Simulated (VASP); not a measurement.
# BaH5ClO3 (P4/nmm) in VASP: electric field gradients with r2SCAN

Aim: the electric field gradients of BaH5ClO3 with r2SCAN.

All numbers are computed with VASP 6.6.1; they aren't measurements. Logs are shortened: lines on timing, memory, paths and dates and some standing lists are left out, and cuts for length are marked.

## Step 1: The cell of the first run

The structure is tetragonal, space group P4/nmm (No. 129). Conventional cell: a = 4.560 Å, b = 4.560 Å, c = 11.687 Å, α = 90.00°, β = 90.00°, γ = 90.00°. Ba (site symmetry 4mm) has 4 O at 2.80 Å and 5 Cl at 3.19 to 3.38 Å and 9 H at 3.29 to 3.65 Å within 3.7 Å. Within 1.4 Å of H (site symmetry m) lie 1 O at 1.02 Å. H (site symmetry 4mm) has 1 O at 0.97 Å within 1.3 Å. Cl (site symmetry 4mm) has 5 Ba at 3.19 to 3.38 Å and 5 O at 3.48 to 3.88 Å and 4 H at 3.54 Å and 4 Cl at 3.89 Å within 4.2 Å. O (site symmetry 2mm) has 2 H at 1.02 Å within 1.4 Å. Within 1.3 Å of O (site symmetry 4mm) lie 1 H at 0.97 Å.

## Step 2: Electric field gradients, r2SCAN

The input, POSCAR:

```
BaH5ClO3
1.0
    4.5601840000      0.0000000000      0.0000000000
    0.0000000000      4.5601840000      0.0000000000
    0.0000000000      0.0000000000     11.6867370000
Ba H Cl O
2 10 2 6
Direct
    0.0000000000      0.5000000000      0.8208930000
    0.5000000000      0.0000000000      0.1791070000
    0.1814770000      0.0000000000      0.6305260000
    0.8185230000      0.0000000000      0.6305260000
    0.5000000000      0.6814770000      0.6305260000
    0.5000000000      0.3185230000      0.6305260000
    0.3185230000      0.5000000000      0.3694740000
    0.6814770000      0.5000000000      0.3694740000
    0.0000000000      0.8185230000      0.3694740000
    0.0000000000      0.1814770000      0.3694740000
    0.5000000000      0.0000000000      0.4912080000
    0.0000000000      0.5000000000      0.5087920000
    0.5000000000      0.0000000000      0.9065380000
    0.0000000000      0.5000000000      0.0934620000
    0.0000000000      0.0000000000      0.6816750000
    0.5000000000      0.5000000000      0.6816750000
    0.5000000000      0.5000000000      0.3183250000
    0.0000000000      0.0000000000      0.3183250000
    0.5000000000      0.0000000000      0.5741880000
    0.0000000000      0.5000000000      0.4258120000
```

The input, INCAR.step1:

```
PREC     = Accurate       # precision mode
ENCUT    = 520            # plane-wave cutoff, eV
ISMEAR   = -1             # smearing method
SIGMA    = 0.02           # smearing width, eV
LREAL    = Auto         
LASPH    = T              # aspherical terms in the spheres
NELM     = 100            # most SCF steps
NBANDS   = 56             # bands
GGA      = PE             # functional
ALGO     = Normal         # electronic algorithm
EDIFF    = 1E-4           # SCF threshold, eV
LWAVE    = T              # write WAVECAR
LCHARG   = F              # write CHGCAR
```

The input, INCAR.step2:

```
PREC     = Accurate       # precision mode
ENCUT    = 520            # plane-wave cutoff, eV
EDIFF    = 1E-8           # SCF threshold, eV
ISMEAR   = -1             # smearing method
SIGMA    = 0.02           # smearing width, eV
LREAL    = Auto         
LASPH    = T              # aspherical terms in the spheres
NELM     = 100            # most SCF steps
ALGO     = Normal         # electronic algorithm
ISIF     = 2              # what is computed and relaxed
LWAVE    = F              # write WAVECAR
LCHARG   = F              # write CHGCAR
METAGGA  = R2SCAN         # meta-GGA
LMIXTAU  = T            
LEFG     = T            
NBANDS   = 56             # bands
ISTART   = 1
```

The input, KPOINTS:

```
regular mesh
0
Gamma
  5 5 2
```

Potentials or basis: VASP PAW PBE potentials, release 64 (Ba_sv, H, Cl, O).

The run is started by

```sh
$ cat potpaw_PBE.64/Ba_sv/POTCAR potpaw_PBE.64/H/POTCAR potpaw_PBE.64/Cl/POTCAR potpaw_PBE.64/O/POTCAR > POTCAR
$ cp INCAR.step1 INCAR
$ mpirun -np 1 vasp_std > vasp.out
$ cp INCAR.step2 INCAR
$ mpirun -np 1 vasp_std > vasp.out
```

OUTCAR:

```text
PREC = Accurate
   ENCUT = 520
   EDIFF = 1E-8
   ISMEAR = -1
   LREAL = Auto
   LASPH = T
   NELM = 100
   ISIF = 2
   METAGGA = R2SCAN
   ISTART = 1

 ion  position               nearest neighbor table
   1  0.000  0.500  0.821-  15 2.80  16 2.80  15 2.80  16 2.80  14 3.19  13 3.38  13 3.38  13 3.38
                            13 3.38
   2  0.500  0.000  0.179-  17 2.80  18 2.80  17 2.80  18 2.80  13 3.19  14 3.38  14 3.38  14 3.38
                            14 3.38
   3  0.181  0.000  0.631-  15 1.02
   4  0.819  0.000  0.631-  15 1.02
   5  0.500  0.681  0.631-  16 1.02
   6  0.500  0.319  0.631-  16 1.02
   7  0.319  0.500  0.369-  17 1.02
   8  0.681  0.500  0.369-  17 1.02
   9  0.000  0.819  0.369-  18 1.02
  10  0.000  0.181  0.369-  18 1.02
  11  0.500  0.000  0.491-  19 0.97
  12  0.000  0.500  0.509-  20 0.97
  13  0.500  0.000  0.907-   2 3.19   1 3.38   1 3.38   1 3.38   1 3.38
  14  0.000  0.500  0.093-   1 3.19   2 3.38   2 3.38   2 3.38   2 3.38
  15  0.000  0.000  0.682-   3 1.02   4 1.02   1 2.80   1 2.80
  16  0.500  0.500  0.682-   5 1.02   6 1.02   1 2.80   1 2.80
  17  0.500  0.500  0.318-   7 1.02   8 1.02   2 2.80   2 2.80
  18  0.000  0.000  0.318-   9 1.02  10 1.02   2 2.80   2 2.80
  19  0.500  0.000  0.574-  11 0.97
  20  0.000  0.500  0.426-  12 0.97

  LATTYP: Found a simple tetragonal cell.
 ALAT       =     4.5601840000
 C/A-ratio  =     2.5627775107

  Lattice vectors:

 A1 = (   4.5601840000,   0.0000000000,   0.0000000000)
 A2 = (   0.0000000000,   4.5601840000,   0.0000000000)
 A3 = (   0.0000000000,   0.0000000000,  11.6867370000)

Analysis of symmetry for initial positions (statically):
=====================================================================
 Subroutine PRICEL returns:
 Original cell was already a primitive cell.

 Routine SETGRP: Setting up the symmetry group for a
 simple tetragonal supercell.

 Subroutine GETGRP returns: Found 16 space group operations
 (whereof  8 operations were pure point group operations)
 out of a pool of 16 trial point group operations.

The static configuration has the point symmetry D_2d.
[... 851 lines left out ...]
     52       8.2751      0.00000
 [bands above 52 left out]

------------------------ aborting loop because EDIFF is reached ----------------------------------------

  FORCE on cell =-STRESS in cart. coord.  units (eV):
  Direction    XX          YY          ZZ          XY          YZ          ZX
  --------------------------------------------------------------------------------------
  -------------------------------------------------------------------------------------
  Total       -2.5434074     -2.5434074     -2.5547396      0.0000000      0.0000000      0.0000000
  in kB      -16.7675072    -16.7675072    -16.8422157      0.0000000      0.0000000      0.0000000
  external PRESSURE =     -16.7924101 kB  Pullay stress =       0.0000000 kB

 VOLUME and BASIS-vectors are now :
 -----------------------------------------------------------------------------
  energy-cutoff  :      520.00
  volume of cell :      243.03
      direct lattice vectors                 reciprocal lattice vectors
     4.560184000  0.000000000  0.000000000     0.219289397  0.000000000  0.000000000
     0.000000000  4.560184000  0.000000000     0.000000000  0.219289397  0.000000000
     0.000000000  0.000000000 11.686737000     0.000000000  0.000000000  0.085567083

 POSITION                                       TOTAL-FORCE (eV/Angst)
 -----------------------------------------------------------------------------------
      0.00000      2.28009      9.59356        -0.000000     -0.000000     -0.080315
      2.28009      0.00000      2.09318        -0.000000     -0.000000      0.080315
      0.82757      0.00000      7.36879        -0.326885     -0.000000      0.248326
      3.73262      0.00000      7.36879         0.326885     -0.000000      0.248326
      2.28009      3.10766      7.36879        -0.000000     -0.326885      0.248326
      2.28009      1.45252      7.36879        -0.000000      0.326885      0.248326
[... 12 lines left out ...]
      2.28009      0.00000      6.71038        -0.000000     -0.000000     -0.255341
      0.00000      2.28009      4.97635        -0.000000     -0.000000      0.255341
 -----------------------------------------------------------------------------------
    total drift:                                0.000000      0.000000     -0.000000

  FREE ENERGIE OF THE ION-ELECTRON SYSTEM (eV)
  ---------------------------------------------------
  free  energy   TOTEN  =      -166.8768233422 eV

  energy  without entropy=     -166.8768233422  energy(sigma->0) =     -166.87682334

 Electric field gradients (V/A^2)
---------------------------------------------------------------------
 ion       V_xx      V_yy      V_zz      V_xy      V_xz      V_yz
---------------------------------------------------------------------
   1      13.553    13.553   -27.106    -0.000    -0.000     0.000
   2      13.553    13.553   -27.106     0.000    -0.000    -0.000
   3      11.031   -12.251     1.220    -0.000   -14.870     0.000
   4      11.031   -12.251     1.220     0.000    14.870    -0.000
   5     -12.251    11.031     1.220    -0.000    -0.000   -14.870
   6     -12.251    11.031     1.220    -0.000    -0.000    14.870
[... 12 lines left out ...]
  19     -64.446   -64.446   128.893     0.000     0.000     0.000
  20     -64.446   -64.446   128.893    -0.000    -0.000     0.000
---------------------------------------------------------------------

 Electric field gradients after diagonalization (V/A^2)
 (convention: |V_zz| > |V_xx| > |V_yy|)
----------------------------------------------------------------------
 ion       V_xx      V_yy      V_zz     asymmetry (V_yy - V_xx)/ V_zz
----------------------------------------------------------------------
   1      13.553    13.553   -27.106       0.000
   2      13.553    13.553   -27.106       0.000
   3     -12.251    -9.533    21.784       0.125
   4     -12.251    -9.533    21.784       0.125
   5     -12.251    -9.533    21.784       0.125
   6     -12.251    -9.533    21.784       0.125
[... 12 lines left out ...]
  19     -64.446   -64.446   128.893       0.000
  20     -64.446   -64.446   128.893       0.000
----------------------------------------------------------------------

           NMR quadrupolar parameters

 Cq : quadrupolar parameter    Cq=e*Q*V_zz/h
 eta: asymmetry parameters     (V_yy - V_xx)/ V_zz
 Q  : nuclear electric quadrupole moment in mb (millibarn)
----------------------------------------------------------------------
 ion       Cq(MHz)       eta       Q (mb)
----------------------------------------------------------------------
   1      -0.066       0.000       1.000
   2      -0.066       0.000       1.000
   3       0.053       0.125       1.000
   4       0.053       0.125       1.000
   5       0.053       0.125       1.000
   6       0.053       0.125       1.000
[... 12 lines left out ...]
  19       0.312       0.000       1.000
  20       0.312       0.000       1.000
----------------------------------------------------------------------
```

OUTCAR.step1:

```text
PREC = Accurate
   ENCUT = 520
   ISMEAR = -1
   LREAL = Auto
   LASPH = T
   NELM = 100
[... 929 lines left out ...]
      2.28009      3.10766      7.36879         0.000000     -0.054143      0.041304
      2.28009      1.45252      7.36879        -0.000000      0.054143      0.041304
[... 12 lines left out ...]
      2.28009      0.00000      6.71038        -0.000000     -0.000000      0.036562
      0.00000      2.28009      4.97635         0.000000     -0.000000     -0.036562
 -----------------------------------------------------------------------------------
    total drift:                                0.000000      0.000000     -0.000000

  FREE ENERGIE OF THE ION-ELECTRON SYSTEM (eV)
  ---------------------------------------------------
  free  energy   TOTEN  =      -100.6437869839 eV

  energy  without entropy=     -100.6437869839  energy(sigma->0) =     -100.64378698
```

OSZICAR.step1:

```text
N       E                     dE             d eps       ncg     rms          rms(c)
DAV:   1     0.525803506177E+03    0.52580E+03   -0.38506E+04  1344   0.128E+03
DAV:   2    -0.657297881111E+02   -0.59153E+03   -0.56851E+03  1720   0.282E+02
DAV:   3    -0.108770947227E+03   -0.43041E+02   -0.42762E+02  1664   0.830E+01
DAV:   4    -0.109649020886E+03   -0.87807E+00   -0.87657E+00  2000   0.109E+01
DAV:   5    -0.109660894686E+03   -0.11874E-01   -0.11871E-01  1664   0.116E+00    0.185E+01
DAV:   6    -0.100692829681E+03    0.89681E+01   -0.36193E+01  1656   0.218E+01    0.754E+00
DAV:   7    -0.100664522077E+03    0.28308E-01   -0.14250E+00  1648   0.451E+00    0.459E+00
DAV:   8    -0.100637062137E+03    0.27460E-01   -0.28039E-01  1568   0.255E+00    0.754E-01
DAV:   9    -0.100638807871E+03   -0.17457E-02   -0.43974E-02  1656   0.987E-01    0.238E-01
DAV:  10    -0.100642553412E+03   -0.37455E-02   -0.68176E-03  1520   0.347E-01    0.136E-01
DAV:  11    -0.100643461166E+03   -0.90775E-03   -0.78461E-04  1616   0.154E-01    0.614E-02
DAV:  12    -0.100643785854E+03   -0.32469E-03   -0.82008E-04  1576   0.157E-01    0.227E-02
DAV:  13    -0.100643786984E+03   -0.11298E-05   -0.23418E-04  1432   0.686E-02
   1 F= -.10064379E+03 E0= -.10064379E+03  d E =-.806948E-11
```

It took 15 min on 1 thread of AMD EPYC 7R43 (Zen 3), shared host; peak memory 0.39 GiB.

What came out:

| Property | Result |
| --- | --- |
| Free energy | -166.8768 eV |
| Pressure | -1.7 GPa |
| Largest force | 0.467 eV/Å |
| Band gap on the k mesh | 5.52 eV |
| Largest electric field gradient by atom | Ba -27.1; H +21.8, +44.2 (each value once); Cl -18.3; O -100.5, +128.9 (each value once) V/Å² |

Forces on the atoms (eV/Å):
```
Ba   0.000  0.000 -0.080
Ba   0.000  0.000  0.080
H   -0.327  0.000  0.248
H    0.327  0.000  0.248
H    0.000 -0.327  0.248
H    0.000  0.327  0.248
H    0.327  0.000 -0.248
H   -0.327  0.000 -0.248
H    0.000  0.327 -0.248
H    0.000 -0.327 -0.248
H    0.000  0.000  0.250
H    0.000  0.000 -0.250
Cl   0.000  0.000 -0.066
Cl   0.000  0.000  0.066
O    0.000  0.000 -0.467
O    0.000  0.000 -0.467
O    0.000  0.000  0.467
O    0.000  0.000  0.467
O    0.000  0.000 -0.255
O    0.000  0.000  0.255
```

Electric field gradients, principal values (V/Å²):
```
 atom    least   middle  greatest (by size)
 1 Ba   13.553   13.553             -27.106
 2 Ba   13.553   13.553             -27.106
  3 H   -9.533  -12.251              21.784
  4 H   -9.533  -12.251              21.784
  5 H   -9.533  -12.251              21.784
  6 H   -9.533  -12.251              21.784
  7 H   -9.533  -12.251              21.784
  8 H   -9.533  -12.251              21.784
  9 H   -9.533  -12.251              21.784
 10 H   -9.533  -12.251              21.784
 11 H  -22.088  -22.088              44.176
 12 H  -22.088  -22.088              44.176
13 Cl    9.126    9.126             -18.251
14 Cl    9.126    9.126             -18.251
 15 O    6.081   94.385            -100.466
 16 O    6.081   94.385            -100.466
 17 O    6.081   94.385            -100.466
 18 O    6.081   94.385            -100.466
 19 O  -64.446  -64.446             128.893
 20 O  -64.446  -64.446             128.893
```

Caveat: without QUAD_EFG the Cq values of the log hold for a quadrupole moment of 1 mb, not for the nuclei; the PAW data sets were made with another functional, which shifts forces and pressure a little; spin-orbit coupling is left out, which moves the levels of the heavy elements. A k mesh can miss the band edges.
